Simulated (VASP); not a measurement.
# Sr2CuO3 with LDA: from relaxation to properties, part 3 of 4

How well does LDA reproduce what experiment finds for Sr2CuO3? The cell is relaxed first, and properties follow on it. The start is a cell from a database of measured crystal structures.

VASP 6.6.1; LDA, no spin polarisation; plane waves and PAW (Sr_sv, Cu, O).

Still holding for the runs below: This run has no spin polarisation, although Cu can carry a moment. Its electron count is odd, so without a moment it is a metal by construction. Oxides and halides of Cu are often magnetic insulators, and a metal at this level, without U or exact exchange, may be an artefact.

So far. Step 3 (Second relaxation): It ends with a largest force of 0.007 eV/Å and a pressure of 0.05 GPa. The volume moved by under 0.01 %: the run met its threshold at the first step. Step 4 (Density, ELF and potential (LDA)): In this run the pressure is -0.02 GPa, small enough to go on. The relaxed cell has a, b, c = 3.453, 3.867, 12.380 Å (conventional setting).

**5. Bands along the symmetry lines (LDA)**

Levels along the symmetry lines show where the bands peak and cross; KPOINTS_OPT computes them in the converged potential.

Input file INCAR:

```
SYSTEM = Sr2CuO3
PREC = Accurate
ENCUT = 520
EDIFF = 1E-06
NELM = 100
ISMEAR = 0
SIGMA = 0.05
LREAL = .FALSE.
ALGO = Normal
GGA = CA
NBANDS = 40
LASPH = .TRUE.
LORBIT = 11
LWAVE = .FALSE.
LCHARG = .FALSE.
KPAR = 4
```

Input file POSCAR:

```
Sr2CuO3
1.0
   -1.7263207817      1.9337112676      6.1898238775
    1.7263207817     -1.9337112676      6.1898238775
    1.7263207817      1.9337112676     -6.1898238775
Sr Cu O
2 1 3
Direct
    0.1470103718      0.6470103718      0.5000000000
    0.8529896282      0.3529896282      0.5000000000
    0.5000000000      0.0000000000      0.5000000000
    0.0000000000      0.0000000000      0.0000000000
    0.3455473998      0.8455473998      0.5000000000
    0.6544526002      0.1544526002      0.5000000000
```

Input file KPOINTS:

```
Automatic mesh
0
Gamma
10 10 10
0 0 0
```

Input file KPOINTS_OPT:

```
Line mode
16
Line-mode
Reciprocal
  0.00000000   0.00000000   0.00000000 GAMMA
 -0.26944583   0.26944583   0.26944583 X

 -0.26944583   0.26944583   0.26944583 X
 -0.49504713   0.49504713   0.04384453 L

 -0.49504713   0.49504713   0.04384453 L
 -0.50000000   0.50000000   0.00000000 T

 -0.50000000   0.50000000   0.00000000 T
 -0.75000000   0.25000000   0.25000000 W

 -0.75000000   0.25000000   0.25000000 W
 -0.50000000   0.00000000   0.50000000 R

 -0.50000000   0.00000000   0.50000000 R
 -0.73055417  -0.26944583   0.73055417 X1

 -0.73055417  -0.26944583   0.73055417 X1
 -0.50000000  -0.50000000   0.50000000 Z

 -0.50000000  -0.50000000   0.50000000 Z
  0.00000000   0.00000000   0.00000000 GAMMA

  0.00000000   0.00000000   0.00000000 GAMMA
 -0.27439870   0.27439870  -0.27439870 Y

 -0.27439870   0.27439870  -0.27439870 Y
 -0.50000000   0.00000000   0.00000000 S

 -0.50000000   0.00000000   0.00000000 S
 -0.75000000   0.25000000   0.25000000 W

 -0.50495287   0.50495287  -0.04384453 L1
 -0.27439870   0.27439870  -0.27439870 Y

 -0.72560130  -0.27439870   0.27439870 Y1
 -0.50000000  -0.50000000   0.50000000 Z
```

PAW data sets: Sr_sv, Cu and O (LDA family, release 64).

On the command line:

```sh
> mpirun -np 4 vasp_std
```

The log of the run:

```text
[... set-up lines as in an earlier step ...]
 entering main loop
       N       E                     dE             d eps       ncg     rms          rms(c)
DAV:   1     0.422503948484E+03    0.42250E+03   -0.22227E+04 14056   0.139E+03
DAV:   2    -0.178525600423E+01   -0.42429E+03   -0.38152E+03 15024   0.368E+02
DAV:   3    -0.465806094553E+02   -0.44795E+02   -0.42760E+02 19416   0.113E+02
DAV:   4    -0.483762783668E+02   -0.17957E+01   -0.17723E+01 21336   0.199E+01
DAV:   5    -0.484342036144E+02   -0.57925E-01   -0.57897E-01 17856   0.296E+00    0.370E+01
DAV:   6    -0.478294109401E+02    0.60479E+00   -0.84227E+01 17928   0.129E+02    0.300E+01
DAV:   7    -0.391677627360E+02    0.86616E+01   -0.24858E+01 19424   0.836E+01    0.176E+01
DAV:   8    -0.397757739771E+02   -0.60801E+00   -0.63907E+00 19960   0.586E+01    0.741E+00
DAV:   9    -0.391238925084E+02    0.65188E+00   -0.46054E+00 18336   0.461E+01    0.314E+00
DAV:  10    -0.389984716951E+02    0.12542E+00   -0.51036E-01 19832   0.167E+01    0.513E-01
DAV:  11    -0.390027811721E+02   -0.43095E-02   -0.76537E-02 21608   0.205E+00    0.467E-01
DAV:  12    -0.390027633618E+02    0.17810E-04   -0.21648E-03 19632   0.269E-01    0.376E-01
DAV:  13    -0.390028773733E+02   -0.11401E-03   -0.19895E-03 19208   0.897E-01    0.139E-01
DAV:  14    -0.390025556049E+02    0.32177E-03   -0.96428E-04 17624   0.977E-01    0.196E-02
DAV:  15    -0.390025601901E+02   -0.45852E-05   -0.95758E-05 20880   0.114E-01    0.134E-02
DAV:  16    -0.390025601535E+02    0.36610E-07   -0.12198E-05 19960   0.502E-02    0.700E-03
DAV:  17    -0.390025596099E+02    0.54357E-06   -0.95072E-07 10424   0.223E-02
   1 F= -.39002560E+02 E0= -.39002560E+02  d E =-.164686E-09
 Start KPOINTS_OPT (optional k-point list driver)
k-point batch [1-171\208]
       N       E                     dE             ncg
DAV:   1     0.234791286553E+05   -0.19393E+06    14000
DAV:   2    -0.460331224231E+05   -0.69512E+05    15072
DAV:   3    -0.540058441109E+05   -0.79727E+04    19064
DAV:   4    -0.543591138642E+05   -0.35327E+03    21088
DAV:   5    -0.543682466116E+05   -0.91327E+01    18216
DAV:   6    -0.543684362444E+05   -0.18963E+00    20800
DAV:   7    -0.543684402191E+05   -0.39747E-02    18136
DAV:   8    -0.543684402622E+05   -0.43082E-04    16496
DAV:   9    -0.543684402636E+05   -0.13597E-05    10808
DAV:  10    -0.543684402641E+05   -0.53196E-06    10680
k-point batch [172-208\208]
       N       E                     dE             ncg
DAV:   1     0.174009869844E+06   -0.41516E+05     3000
DAV:   2     0.158810343084E+06   -0.15200E+05     3264
DAV:   3     0.157038932205E+06   -0.17714E+04     4176
DAV:   4     0.156960224420E+06   -0.78708E+02     4584
DAV:   5     0.156958132904E+06   -0.20915E+01     3816
DAV:   6     0.156958098052E+06   -0.34853E-01     4480
DAV:   7     0.156958097075E+06   -0.97654E-03     3784
DAV:   8     0.156958097067E+06   -0.85577E-05     3696
DAV:   9     0.156958097066E+06   -0.25640E-06     2256
```

The job ended after 6.8 min (4 MPI ranks of Intel Xeon 6975P-C (Granite Rapids), shared host; peak memory 3.5 GiB; 27 min of CPU time).

From OUTCAR (step 5):

```text
   k-points           NKPTS =    171   k-points in BZ     NKDIM =    171   number of bands    NBANDS=     40

   NELECT =      49.0000    total number of electrons

 E-fermi :   3.9883

 k-point     1 :       0.0000    0.0000    0.0000
  band No.  band energies     occupation
    ...
     21       2.0079      2.00000
     22       2.2253      2.00000
     23       2.4051      2.00000
     24       2.4392      2.00000
     25       2.6032      2.00000
     26       5.6781      0.00000
     27       6.9753      0.00000
     28       7.7934      0.00000
     29       9.5604      0.00000
     30       9.5797      0.00000
    ...

  Total       -0.0203085     -0.0160997     -0.0560958      0.0000000      0.0000000      0.0000000
  in kB       -0.3936747     -0.3120877     -1.0874006      0.0000000      0.0000000      0.0000000
  external PRESSURE =      -0.5977210 kB  Pullay stress =       0.0000000 kB

 POSITION                                       TOTAL-FORCE (eV/Angst)
 -----------------------------------------------------------------------------------
      1.72632      0.00000      1.81994         0.000000      0.000000      0.006293
      0.00000      1.93371      4.36989         0.000000      0.000000     -0.006293
      0.00000      1.93371      0.00000         0.000000      0.000000      0.000000
      0.00000      0.00000      0.00000         0.000000      0.000000      0.000000
      1.72632      0.00000      4.27776        -0.000000     -0.000000      0.007271
     -0.00000      1.93371      1.91207         0.000000      0.000000     -0.007271
 -----------------------------------------------------------------------------------
    total drift:                                0.000000      0.000000      0.000000

  FREE ENERGIE OF THE ION-ELECTRON SYSTEM (eV)
  ---------------------------------------------------
  free  energy   TOTEN  =       -39.0025596099 eV

  energy  without entropy=      -39.0025596098  energy(sigma->0) =      -39.00255961

[... 7 parts as in an earlier step ...]

[... 9 further parts left out ...]
```

This step gave:

```yaml
scf_cycles: 17
bands: 40
fermi_energy: 3.988 eV
pressure: -0.05977 GPa
```

Electronic bands along the path, in eV, zero at the Fermi level; # counts the bands kept:

```csv
point,#10,#11,#12,#13,#14,#15,#16,#17
Γ,-1.98,-1.76,-1.58,-1.55,-1.39,1.69,2.99,3.81
0.53 of the way,-2.24,-2.06,-1.89,-1.88,-1.36,2.81,4.43,5.51
X,-2.50,-2.11,-2.06,-1.97,-1.15,3.38,5.21,5.63
0.53 of the way,-2.24,-2.19,-1.85,-1.57,0.05,2.09,4.89,4.94
L,-2.15,-1.61,-1.49,-1.32,0.84,1.06,4.37,4.97
0.53 of the way,-2.14,-1.59,-1.48,-1.31,0.87,0.97,4.35,4.97
T,-2.14,-1.59,-1.48,-1.31,0.89,0.94,4.34,4.97
0.47 of the way,-2.04,-1.57,-1.54,-1.31,0.88,0.98,4.09,5.29
W,-1.93,-1.63,-1.54,-1.32,0.87,1.03,3.89,5.60
0.53 of the way,-2.33,-1.99,-1.97,-1.58,-0.01,2.15,4.60,5.20
R,-2.50,-2.13,-1.99,-1.95,-1.18,3.38,5.36,5.51
0.53 of the way,-2.50,-2.12,-2.01,-1.98,-1.16,3.38,5.28,5.58
X1,-2.50,-2.11,-2.06,-1.97,-1.15,3.38,5.21,5.63
0.47 of the way,-2.47,-2.32,-1.78,-1.71,-1.34,3.12,4.54,5.09
Z,-2.14,-2.03,-1.55,-1.35,-1.24,2.15,3.92,3.98
0.47 of the way,-2.09,-1.94,-1.53,-1.42,-1.29,2.13,2.96,4.40
Γ,-1.98,-1.76,-1.58,-1.55,-1.39,1.69,2.99,3.81
0.47 of the way,-1.94,-1.85,-1.72,-1.57,-0.05,2.67,3.92,4.78
Y,-2.09,-1.67,-1.46,-1.45,0.75,4.44,4.54,5.31
0.47 of the way,-2.11,-1.68,-1.44,-1.43,0.77,4.45,4.66,5.25
S,-2.12,-1.70,-1.43,-1.41,0.79,4.46,4.68,5.21
0.47 of the way,-1.94,-1.68,-1.50,-1.47,0.82,2.81,4.63,5.28
W,-1.93,-1.63,-1.54,-1.32,0.87,1.03,3.89,5.60
jump to L1,-2.15,-1.61,-1.49,-1.32,0.84,1.06,4.37,4.97
0.47 of the way,-2.06,-1.57,-1.54,-1.46,0.81,2.66,4.73,5.09
Y,-2.09,-1.67,-1.46,-1.45,0.75,4.44,4.54,5.31
```

Of the projections kept (Sr, Cu, O), the largest for each band there; the rest of the weight can lie on other orbitals:

| point | #10 | #11 | #12 | #13 | #14 | #15 | #16 | #17 |
| --- | --- | --- | --- | --- | --- | --- | --- | --- |
| Γ | O 0.98 | O 0.97 | O 0.59 | Cu 0.80 | O 0.61 | Cu 0.49 | Sr 0.83 | Sr 0.86 |
| X | O 0.88 | Cu 0.60 | O 0.78 | Cu 0.61 | Cu 0.72 | O 0.50 | Sr 0.69 | Sr 0.61 |
| L | O 0.71 | Cu 0.63 | O 0.64 | Cu 0.57 | Cu 0.51 | Cu 0.40 | Sr 0.70 | Sr 0.64 |
| T | O 0.71 | Cu 0.64 | O 0.65 | Cu 0.57 | Cu 0.51 | Sr 0.47 | Sr 0.69 | Sr 0.64 |
| W | O 0.88 | O 0.56 | Cu 0.60 | Cu 0.59 | Cu 0.52 | Sr 0.41 | Sr 0.76 | Sr 0.55 |
| R | O 0.90 | Cu 0.73 | Cu 0.61 | O 0.91 | Cu 0.73 | O 0.52 | Sr 0.66 | Sr 0.65 |

There is no gap at this level.

Of the bands kept, 1 crosses the Fermi level on this path.

**6. Total and projected DOS (LDA)**

A density of states needs more k-points than a total energy; ISMEAR = -5 takes tetrahedra, and LORBIT projects the states on the PAW spheres. The mesh is finer than in the run before.

INCAR: that of step 5 with these lines changed.

```diff
@@ -5,3 +5,3 @@
 NELM = 100
-ISMEAR = 0
+ISMEAR = -5
 SIGMA = 0.05
@@ -16 +16,2 @@
 KPAR = 4
+NEDOS = 2001
```

POSCAR is that of step 5.

Input file KPOINTS:

```
Automatic mesh
0
Gamma
15 15 15
0 0 0
```

On the command line:

```sh
> mpirun -np 4 vasp_std
```

The log of the run:

```text
[... set-up lines as in an earlier step ...]
 entering main loop
       N       E                     dE             d eps       ncg     rms          rms(c)
DAV:   1     0.428110141327E+03    0.42811E+03   -0.22187E+04 41800   0.139E+03
DAV:   2    -0.965363091455E+00   -0.42908E+03   -0.38487E+03 45304   0.370E+02
DAV:   3    -0.465557516316E+02   -0.45590E+02   -0.43457E+02 58016   0.114E+02
DAV:   4    -0.483798310495E+02   -0.18241E+01   -0.17997E+01 63608   0.200E+01
DAV:   5    -0.484371050008E+02   -0.57274E-01   -0.57230E-01 53840   0.297E+00    0.369E+01
DAV:   6    -0.476196202318E+02    0.81748E+00   -0.81089E+01 53552   0.128E+02    0.300E+01
DAV:   7    -0.391482230392E+02    0.84714E+01   -0.24542E+01 58592   0.830E+01    0.176E+01
DAV:   8    -0.396989109629E+02   -0.55069E+00   -0.60158E+00 60448   0.561E+01    0.709E+00
DAV:   9    -0.391213911013E+02    0.57752E+00   -0.44342E+00 54904   0.457E+01    0.315E+00
DAV:  10    -0.389892207153E+02    0.13217E+00   -0.50121E-01 57768   0.173E+01    0.489E-01
DAV:  11    -0.389939847155E+02   -0.47640E-02   -0.79237E-02 64552   0.205E+00    0.456E-01
DAV:  12    -0.389940083392E+02   -0.23624E-04   -0.23382E-03 52456   0.249E-01    0.375E-01
DAV:  13    -0.389942234403E+02   -0.21510E-03   -0.22127E-03 57120   0.103E+00    0.154E-01
DAV:  14    -0.389938245017E+02    0.39894E-03   -0.11778E-03 52576   0.111E+00    0.284E-02
DAV:  15    -0.389938282940E+02   -0.37923E-05   -0.11391E-04 63288   0.130E-01    0.131E-02
DAV:  16    -0.389938277809E+02    0.51311E-06   -0.10953E-05 55800   0.424E-02    0.416E-03
DAV:  17    -0.389938276301E+02    0.15085E-06   -0.80405E-07 30568   0.996E-03
   1 F= -.38993828E+02 E0= -.38993828E+02  d E =0.000000E+00
 -----------------------------------------------------------------------------
|                                                                             |
|           W    W    AA    RRRRR   N    N  II  N    N   GGGG   !!!           |
|           W    W   A  A   R    R  NN   N  II  NN   N  G    G  !!!           |
|           W    W  A    A  R    R  N N  N  II  N N  N  G       !!!           |
|           W WW W  AAAAAA  RRRRR   N  N N  II  N  N N  G  GGG   !            |
|           WW  WW  A    A  R   R   N   NN  II  N   NN  G    G                |
|           W    W  A    A  R    R  N    N  II  N    N   GGGG   !!!           |
|                                                                             |
|     Tetrahedron method does not include variations of the Fermi             |
|     occupations, so forces and stress will be inaccurate. We suggest        |
|     using a different smearing scheme ISMEAR = 1 or 2 for metals in         |
|     relaxations.                                                            |
|                                                                             |
 -----------------------------------------------------------------------------
```

Elapsed: 12 min, on 4 MPI ranks; peak memory 5.8 GiB; 49 min of CPU time.

From OUTCAR (step 6):

```text
   k-points           NKPTS =    512   k-points in BZ     NKDIM =    512   number of bands    NBANDS=     40

   NELECT =      49.0000    total number of electrons

 E-fermi :   4.0373

 k-point     1 :       0.0000    0.0000    0.0000
  band No.  band energies     occupation
    ...
     21       2.0082      2.00000
     22       2.2254      2.00000
     23       2.4050      2.00000
     24       2.4383      2.00000
     25       2.6033      2.00000
     26       5.6779      0.00000
     27       6.9756      0.00000
     28       7.7937      0.00000
     29       9.5607      0.00000
     30       9.5798      0.00000
    ...

  Total       -0.0111711     -0.0108490     -0.0082012      0.0000000      0.0000000      0.0000000
  in kB       -0.2165494     -0.2103053     -0.1589782      0.0000000      0.0000000      0.0000000
  external PRESSURE =      -0.1952776 kB  Pullay stress =       0.0000000 kB

 POSITION                                       TOTAL-FORCE (eV/Angst)
 -----------------------------------------------------------------------------------
      1.72632      0.00000      1.81994        -0.000000     -0.000000      0.005379
      0.00000      1.93371      4.36989         0.000000     -0.000000     -0.005379
      0.00000      1.93371      0.00000         0.000000      0.000000     -0.000000
      0.00000      0.00000      0.00000         0.000000      0.000000      0.000000
      1.72632      0.00000      4.27776         0.000000     -0.000000      0.001210
     -0.00000      1.93371      1.91207        -0.000000      0.000000     -0.001210
 -----------------------------------------------------------------------------------
    total drift:                                0.000000      0.000000      0.000000

  FREE ENERGIE OF THE ION-ELECTRON SYSTEM (eV)
  ---------------------------------------------------
  free  energy   TOTEN  =       -38.9938276301 eV

  energy  without entropy=      -38.9938276301  energy(sigma->0) =      -38.99382763

[... 6 parts as in an earlier step ...]

[... 10 further parts left out ...]
```

With tetrahedra the forces and stress of a metal are not exact derivatives of the energy.

Numbers from this step:

| Item | Value |
| --- | --- |
| irreducible k-points | 512 |
| free energy (TOTEN) | -38.99 eV |
| Fermi energy | 4.037 eV |
| pressure | -0.01953 GPa |
| DOS at the Fermi level | 0.6444 states/eV/cell |

The density of states has structure finer than the step of the table below, so its rows give means over 1 eV, whole bins alone (the curve runs from -12.0 to 1.98 eV). Peaks (eV: height): total -5.2: 10.9, -2.0: 11.4, -1.7: 10.2, -1.6: 10.1; O p -5.2: 3.93, -3.6: 3.15, -2.1: 5.04, -1.6: 4.21; Cu d -5.2: 3.98, -3.9: 4.69, -1.7: 4.06, -1.6: 3.91; Sr d -3.5: 0.200, -2.8: 0.185, -2.1: 0.292, -1.7: 0.233; Sr p -4.8: 0.161, -3.9: 0.190, -3.6: 0.197, -2.4: 0.172.

States under -12.0 eV and over 2.0 eV are left out. Table of density of states by energy, zero at the Fermi level; means over each step; 7 of 9 lines; values in states/eV/cell:

| energy (eV) | total | O p | Cu d | Sr d | Sr p | Cu p | Cu s |
| --- | --- | --- | --- | --- | --- | --- | --- |
| -8 | 0 | 0 | 0 | 0 | 0 | 0 | 0 |
| -7 | 0.590 | 0.239 | 0.128 | 0.00502 | 0.00321 | 0.00526 | 0.0807 |
| -6 | 0.804 | 0.352 | 0.132 | 0.00898 | 0.00584 | 0.0373 | 0.0733 |
| -5 | 4.88 | 1.78 | 1.58 | 0.0833 | 0.0823 | 0.105 | 0.0792 |
| -4 | 5.68 | 1.78 | 2.21 | 0.106 | 0.116 | 0.115 | 0.0263 |
| -3 | 5.35 | 1.94 | 1.76 | 0.142 | 0.0951 | 0.0780 | 0.0492 |
| -2 | 7.99 | 3.49 | 2.53 | 0.178 | 0.124 | 0.0248 | 0.0250 |
| -1 | 1.37 | 0.455 | 0.624 | 0.0150 | 0.0181 | 0.0105 | 0.0281 |
| 0 | 0.724 | 0.250 | 0.344 | 0.00984 | 0.00560 | 0.0145 | 0.00301 |
| 1 | 0.723 | 0.234 | 0.271 | 0.0316 | 0.00523 | 0.0209 | 0.00278 |

The finer mesh and the other smearing move the Fermi level by +0.05 eV from the 10×10×10 run, a small shift, which tests the Fermi level alone. Of the states within 0.3 eV of the Fermi level, the largest shares in the PAW spheres are Cu d 47 % and O p 35 %. The rest lies in smaller channels or between the spheres.

(Continued in part 4 of 4.)

[Lines on the potential files, build, host, timing and source positions are cut from VASP's logs without a mark.]

[Logs are printed without paths, hosts, clocks, repeated set-up lines and the standing remarks that a program may print on its own settings, such as how far it seeks lower states.]

[Hosts, paths, dates, database ids (printed as entryN), source tags and the programs' standing remarks are cut or masked in the printed files.]

[A measured line is paired with the nearest computed mode of its activity, which favours agreement.]

[In band tables of VASP the shares of atoms and orbitals are scaled to a sum of 1 inside the atoms' spheres.]
